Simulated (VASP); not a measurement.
# TaAl3 (I4/mmm) in VASP: single point with r2SCAN

Aim: the single point of TaAl3 with r2SCAN.

All numbers are computed with VASP 6.6.1; they aren't measurements. Logs are shortened: lines on timing, memory, paths and dates and some standing lists are left out, and cuts for length are marked.

### 1 The cell of the first run

It takes space group I4/mmm (No. 139, tetragonal). The conventional cell has a = 3.836 Å, b = 3.836 Å, c = 8.504 Å, α = 90.00°, β = 90.00°, γ = 90.00°. Ta (site symmetry 4/mmm) has 12 Al at 2.71 to 2.86 Å within 3.6 Å. Al (site symmetry 4/mmm) has 4 Ta at 2.71 Å and 8 Al at 2.86 Å within 3.6 Å. Within 3.6 Å of Al (site symmetry -4m2) lie 8 Al at 2.71 to 2.86 Å and 4 Ta at 2.86 Å.

### 2 Single point, r2SCAN

Contents of POSCAR:

```
TaAl3
1.0
   -1.9178759820      1.9178759820      4.2519193907
    1.9178759820     -1.9178759820      4.2519193907
    1.9178759820      1.9178759820     -4.2519193907
Ta Al
1 3
Direct
    0.0000000000      0.0000000000      0.0000000000
    0.5000000000      0.5000000000      0.0000000000
    0.7500000000      0.2500000000      0.5000000000
    0.2500000000      0.7500000000      0.5000000000
```

Contents of INCAR.step1:

```
SYSTEM = TaAl3
PREC = Accurate ; ENCUT = 520
ISMEAR = 0 ; SIGMA = 0.1
LREAL = .False. ; LASPH = .True.
NELM = 100 ; NBANDS = 18
GGA = PE ; ALGO = Normal
EDIFF = 1E-4 ; LWAVE = .True.
LCHARG = .False.
```

Contents of INCAR.step2:

```
SYSTEM = TaAl3
PREC = Accurate ; ENCUT = 520
EDIFF = 1E-6 ; ISMEAR = 0
SIGMA = 0.1 ; LREAL = .False.
LASPH = .True. ; NELM = 100
ALGO = Normal ; ISIF = 2
LWAVE = .False. ; LCHARG = .True.
METAGGA = R2SCAN ; LMIXTAU = .True.
LELF = .True. ; LVHAR = .True.
NBANDS = 18 ; ISTART = 1
```

Contents of KPOINTS:

```
regular mesh
0
Gamma
  16 16 16
  0 0 0
```

Potentials or basis: VASP PAW PBE potentials, release 64 (Ta_pv, Al).

On the command line:

```bash
$ cat potpaw_PBE.64/Ta_pv/POTCAR potpaw_PBE.64/Al/POTCAR > POTCAR
$ cp INCAR.step1 INCAR
$ mpirun -np 1 vasp_std > vasp.out
$ cp INCAR.step2 INCAR
$ mpirun -np 1 vasp_std > vasp.out
```

OUTCAR:

```text
SYSTEM = TaAl3
   PREC = Accurate
   ENCUT = 520
   EDIFF = 1E-6
   ISMEAR = 0
   LREAL = .False.
   LASPH = .True.
   NELM = 100
   ISIF = 2
   METAGGA = R2SCAN
   ISTART = 1

 ion  position               nearest neighbor table
   1  0.000  0.000  0.000-   2 2.71   2 2.71   2 2.71   2 2.71   4 2.86   3 2.86   4 2.86   4 2.86
                             3 2.86   3 2.86   4 2.86   3 2.86
   2  0.500  0.500  0.000-   1 2.71   1 2.71   1 2.71   1 2.71   4 2.86   3 2.86   4 2.86   3 2.86
                             4 2.86   4 2.86   3 2.86   3 2.86
   3  0.750  0.250  0.500-   4 2.71   4 2.71   4 2.71   4 2.71   2 2.86   1 2.86   2 2.86   1 2.86
                             2 2.86   2 2.86   1 2.86   1 2.86
   4  0.250  0.750  0.500-   3 2.71   3 2.71   3 2.71   3 2.71   2 2.86   1 2.86   2 2.86   2 2.86
                             1 2.86   1 2.86   2 2.86   1 2.86

  LATTYP: Found a body centered tetragonal cell.
 ALAT       =     3.8357519640
 C/A-ratio  =     2.2169939196

  Lattice vectors:

 A1 = (  -1.9178759820,   1.9178759820,   4.2519193907)
 A2 = (   1.9178759820,  -1.9178759820,   4.2519193907)
 A3 = (   1.9178759820,   1.9178759820,  -4.2519193907)

Analysis of symmetry for initial positions (statically):
=====================================================================
 Subroutine PRICEL returns:
 Original cell was already a primitive cell.

 Routine SETGRP: Setting up the symmetry group for a
 body centered tetragonal supercell.

 Subroutine GETGRP returns: Found 16 space group operations
 (whereof 16 operations were pure point group operations)
 out of a pool of 16 trial point group operations.

The static configuration has the point symmetry D_4h.

Analysis of symmetry for dynamics (positions and initial velocities):
=====================================================================
 Subroutine PRICEL returns:
 Original cell was already a primitive cell.

 Routine SETGRP: Setting up the symmetry group for a
 body centered tetragonal supercell.

 Subroutine GETGRP returns: Found 16 space group operations
 (whereof 16 operations were pure point group operations)
 out of a pool of 16 trial point group operations.

The dynamic configuration has the point symmetry D_4h.

 Subroutine INISYM returns: Found 16 space group operations
 (whereof 16 operations are pure point group operations),
 and found     1 'primitive' translations

----------------------------------------------------------------------------------------

                                     Primitive cell

  volume of cell :      62.5585

  direct lattice vectors                    reciprocal lattice vectors
    -1.917875982  1.917875982  4.251919391     0.000000000  0.260705074  0.117593951
     1.917875982 -1.917875982  4.251919391     0.260705074  0.000000000  0.117593951
     1.917875982  1.917875982 -4.251919391     0.260705074  0.260705074  0.000000000

  length of vectors
     5.043343640  5.043343640  5.043343640     0.285999079  0.285999079  0.368692652

  position of ions in fractional coordinates (direct lattice)
     0.000000000  0.000000000  0.000000000
     0.500000000  0.500000000  0.000000000
     0.750000000  0.250000000  0.500000000
     0.250000000  0.750000000  0.500000000

  ion indices of the primitive-cell ions
   primitive index   ion index
                 1           1
                 2           2
                 3           3
                 4           4

----------------------------------------------------------------------------------------

 KPOINTS: regular mesh

Automatic generation of k-mesh.
 Grid dimensions read from file:
 generate k-points for:   16   16   16

 Generating k-lattice:

  Cartesian coordinates                     Fractional coordinates (reciprocal lattice)
     0.000000000  0.016294067  0.007349622     0.062500000  0.000000000 -0.000000000
     0.016294067  0.000000000  0.007349622     0.000000000  0.062500000 -0.000000000
     0.016294067  0.016294067  0.000000000     0.000000000  0.000000000  0.062500000

  Length of vectors
     0.017874942  0.017874942  0.023043291

  Shift w.r.t. Gamma in fractional coordinates (k-lattice)
     0.000000000  0.000000000  0.000000000

 Subroutine IBZKPT returns following result:
 ===========================================

 Found    349 irreducible k-points:

 Following reciprocal coordinates:
            Coordinates               Weight
  0.000000  0.000000  0.000000      1.000000
  0.062500  0.000000  0.000000      8.000000
  0.125000  0.000000  0.000000      8.000000
  0.187500 -0.000000  0.000000      8.000000
  0.250000  0.000000  0.000000      8.000000
  0.312500  0.000000  0.000000      8.000000
[... 16 lines left out ...]
 -0.125000  0.062500  0.000000     16.000000
 -0.062500  0.062500  0.000000      4.000000
 [... further k-points ...]
   k-points           NKPTS =    349   k-points in BZ     NKDIM =    349   number of bands    NBANDS=     18
   number of dos      NEDOS =    301   number of ions     NIONS =      4
   total plane-waves  NPLWV =  64000
   dimension x,y,z NGX =    40 NGY =   40 NGZ =   40
   dimension x,y,z NGXF=    80 NGYF=   80 NGZF=   80
   ions per type =               1   3
   NGX,Y,Z   is equivalent  to a cutoff of  13.19, 13.19, 13.19 a.u.
   NGXF,Y,Z  is equivalent  to a cutoff of  26.37, 26.37, 26.37 a.u.
 SYSTEM =  TaAl3
   PREC   = accura    normal or accurate (medium, high low for compatibility)
   ISTART =      1    job   : 0-new  1-cont  2-samecut
   ICHARG =      0    charge: 1-file 2-atom 10-const
   ISPIN  =      1    spin polarized calculation?
   LNONCOLLINEAR =      F non collinear calculations
   LSORBIT =      F    spin-orbit coupling
   LASPH  =      T    aspherical Exc in radial PAW
   ENCUT  =  520.0 eV  38.22 Ry    6.18 a.u.   9.38  9.38  9.38*2*pi/ulx,y,z
   NELM   =    100;   NELMIN=  2; NELMDL=  0     # of ELM steps
   EDIFF  = 0.1E-05   stopping-criterion for ELM
   LREAL  =      F    real-space projection
   EDIFFG = 0.1E-04   stopping-criterion for IOM
   NSW    =      0    number of steps for IOM
   IBRION =     -1    ionic relax: 0-MD 1-quasi-New 2-CG
   NFREE  =      0    steps in history (QN), initial steepest desc. (CG)
   ISIF   =      2    stress and relaxation
   ISYM   =      2    0-nonsym 1-usesym 2-fastsym
   POTIM  = 0.5000    time-step for ionic-motion
   TEBEG  =    0.0;   TEEND  =   0.0 temperature during run
   PSTRESS=    0.0 pullay stress
   NELECT =      20.0000    total number of electrons
   NUPDOWN=      -1.0000    fix difference up-down
   EMIN   =  10.00;   EMAX   =-10.00  energy-range for DOS
   EFERMI =   0.00;   METHOD = LEGACY
   ISMEAR =     0;   SIGMA  =   0.10  broadening in eV -4-tet -1-fermi 0-gaus
   EFERMI_NEDOS =   21; number of points for ismear=-14 and -15
   IALGO  =     38    algorithm
   IMIX   =      4    mixing-type and parameters
     AMIX     =   0.40;   BMIX     =  1.00
     AMIX_MAG =   1.60;   BMIX_MAG =  1.00
  volume/ion in A,a.u.               =      15.64       105.54
  Fermi-wavevector in a.u.,A,eV,Ry     =   1.119411  2.115380 17.049195  1.253080
  Thomas-Fermi vector in A             =   2.256050
   LORBIT       =      0    0 simple, 1 ext, 2 COOP (PROOUT), +10 PAW based schemes
   METAGGA = R2SCAN    functional components
   LHFCALC =     F    Hartree Fock is set to
   AEXX    =    0.0000 exact exchange contribution
   IVDW    =     0    specifies the selected vdW correction
   LEPSILON=     F    determine dielectric tensor
   LRPA    =     F    only Hartree local field effects (RPA)
 non-spin polarized calculation
 Gauss-broadening in eV      SIGMA  =   0.10
  energy-cutoff  :      520.00
  volume of cell :       62.56
 maximum number of plane-waves:      1703
 NGX is ok and might be reduce to    40
   NGX = 19   NGY = 19   NGZ = 19

 number of electron      20.0000000 magnetization

 Free energy of the ion-electron system (eV)
  ---------------------------------------------------
  ext. energy  EPLUGINS =         0.00000000
  ---------------------------------------------------
  free energy    TOTEN  =       -70.28202954 eV

  energy without entropy =      -70.27894634  energy(sigma->0) =      -70.28048794

 E-fermi :   8.0949     XC(G=0): -11.9835

 val. band max:        8.0925815239   @ k =  -0.2500  -0.3125   0.2500
 cond. band min:       8.1048430453   @ k =  -0.3750  -0.4375   0.3750
 fundamental gap:      0.0122615215
 Fermi energy:         8.0948865379

 k-point     1 :       0.0000    0.0000    0.0000
  band No.  band energies     occupation
      1     -27.3611      2.00000
      2     -27.3611      2.00000
      3     -27.1797      2.00000
      4      -3.4995      2.00000
      5       3.9734      2.00000
      6       4.8590      2.00000
[... 10 lines left out ...]
     17      13.3670      0.00000
     18      14.9679      0.00000

 k-point     2 :       0.0625    0.0000    0.0000
  band No.  band energies     occupation
      1     -27.3631      2.00000
      2     -27.3609      2.00000
      3     -27.1797      2.00000
      4      -3.4425      2.00000
      5       3.8524      2.00000
      6       4.8627      2.00000
[... 10 lines left out ...]
     17      13.5433      0.00000
     18      15.0607      0.00000

 k-point     3 :       0.1250    0.0000    0.0000
  band No.  band energies     occupation
      1     -27.3691      2.00000
      2     -27.3605      2.00000
      3     -27.1794      2.00000
      4      -3.2726      2.00000
      5       3.5695      2.00000
      6       4.6672      2.00000
[... 10 lines left out ...]
     17      13.9782      0.00000
     18      15.3008      0.00000

 k-point     4 :       0.1875   -0.0000    0.0000
  band No.  band energies     occupation
      1     -27.3779      2.00000
      2     -27.3599      2.00000
      3     -27.1790      2.00000
      4      -2.9927      2.00000
      5       3.1908      2.00000
      6       4.2458      2.00000
[... 375 lines left out ...]
      4      -2.9935      2.00000
      5       3.4853      2.00000
      6       4.3604      2.00000
[... 10 lines left out ...]
     17      14.0179      0.00000
     18      14.9901      0.00000

 k-point    23 :      -0.1250    0.0625    0.0000
  band No.  band energies     occupation
      1     -27.3689      2.00000
      2     -27.3625      2.00000
      3     -27.1791      2.00000
      4      -3.2544      2.00000
      5       3.9262      2.00000
      6       4.5400      2.00000
[... 10 lines left out ...]
     17      13.9738      0.00000
     18      14.9587      0.00000

 k-point    24 :      -0.0625    0.0625    0.0000
  band No.  band energies     occupation
      1     -27.3631      2.00000
      2     -27.3628      2.00000
      3     -27.1794      2.00000
      4      -3.4049      2.00000
      5       4.0590      2.00000
      6       4.6378      2.00000
[... 10 lines left out ...]
     17      13.5997      0.00000
     18      15.0934      0.00000

 [... further k-points ...]
[... 5 lines left out ...]
  --------------------------------------------------------------------------------------
  -------------------------------------------------------------------------------------
  Total       -0.0535082     -0.0535082     -0.0706134      0.0000000     -0.0000000      0.0000000
  in kB       -1.3703923     -1.3703923     -1.8084707      0.0000000     -0.0000000      0.0000000
  external PRESSURE =      -1.5164184 kB  Pullay stress =       0.0000000 kB

 VOLUME and BASIS-vectors are now :
 -----------------------------------------------------------------------------
  energy-cutoff  :      520.00
  volume of cell :       62.56
      direct lattice vectors                 reciprocal lattice vectors
    -1.917875982  1.917875982  4.251919391     0.000000000  0.260705074  0.117593951
     1.917875982 -1.917875982  4.251919391     0.260705074  0.000000000  0.117593951
     1.917875982  1.917875982 -4.251919391     0.260705074  0.260705074  0.000000000

 POSITION                                       TOTAL-FORCE (eV/Angst)
 -----------------------------------------------------------------------------------
      0.00000      0.00000      0.00000         0.000000     -0.000000      0.000000
      0.00000      0.00000      4.25192         0.000000     -0.000000      0.000000
      0.00000      1.91788      2.12596        -0.000000      0.000000     -0.000000
      1.91788      0.00000      2.12596         0.000000     -0.000000     -0.000000
 -----------------------------------------------------------------------------------
    total drift:                               -0.000000     -0.000000      0.000000

  FREE ENERGIE OF THE ION-ELECTRON SYSTEM (eV)
  ---------------------------------------------------
  free  energy   TOTEN  =       -70.2820295374 eV

  energy  without entropy=      -70.2789463396  energy(sigma->0) =      -70.28048794
```

Run time: 25 min. Hardware: 1 thread of Intel Xeon Platinum 8488C (Sapphire Rapids), shared host; peak memory 0.54 GiB.

Results:

```
Free energy            : -70.2820 eV
Pressure               : -0.2 GPa
Band gap on the k mesh : zero (band 10 reaches 8.38 eV, above the bottom of band 11 at 7.94 eV)
```

Caveat: the PAW data sets were made with another functional, which shifts forces and pressure a little; spin-orbit coupling is left out, which moves the levels of the heavy elements.
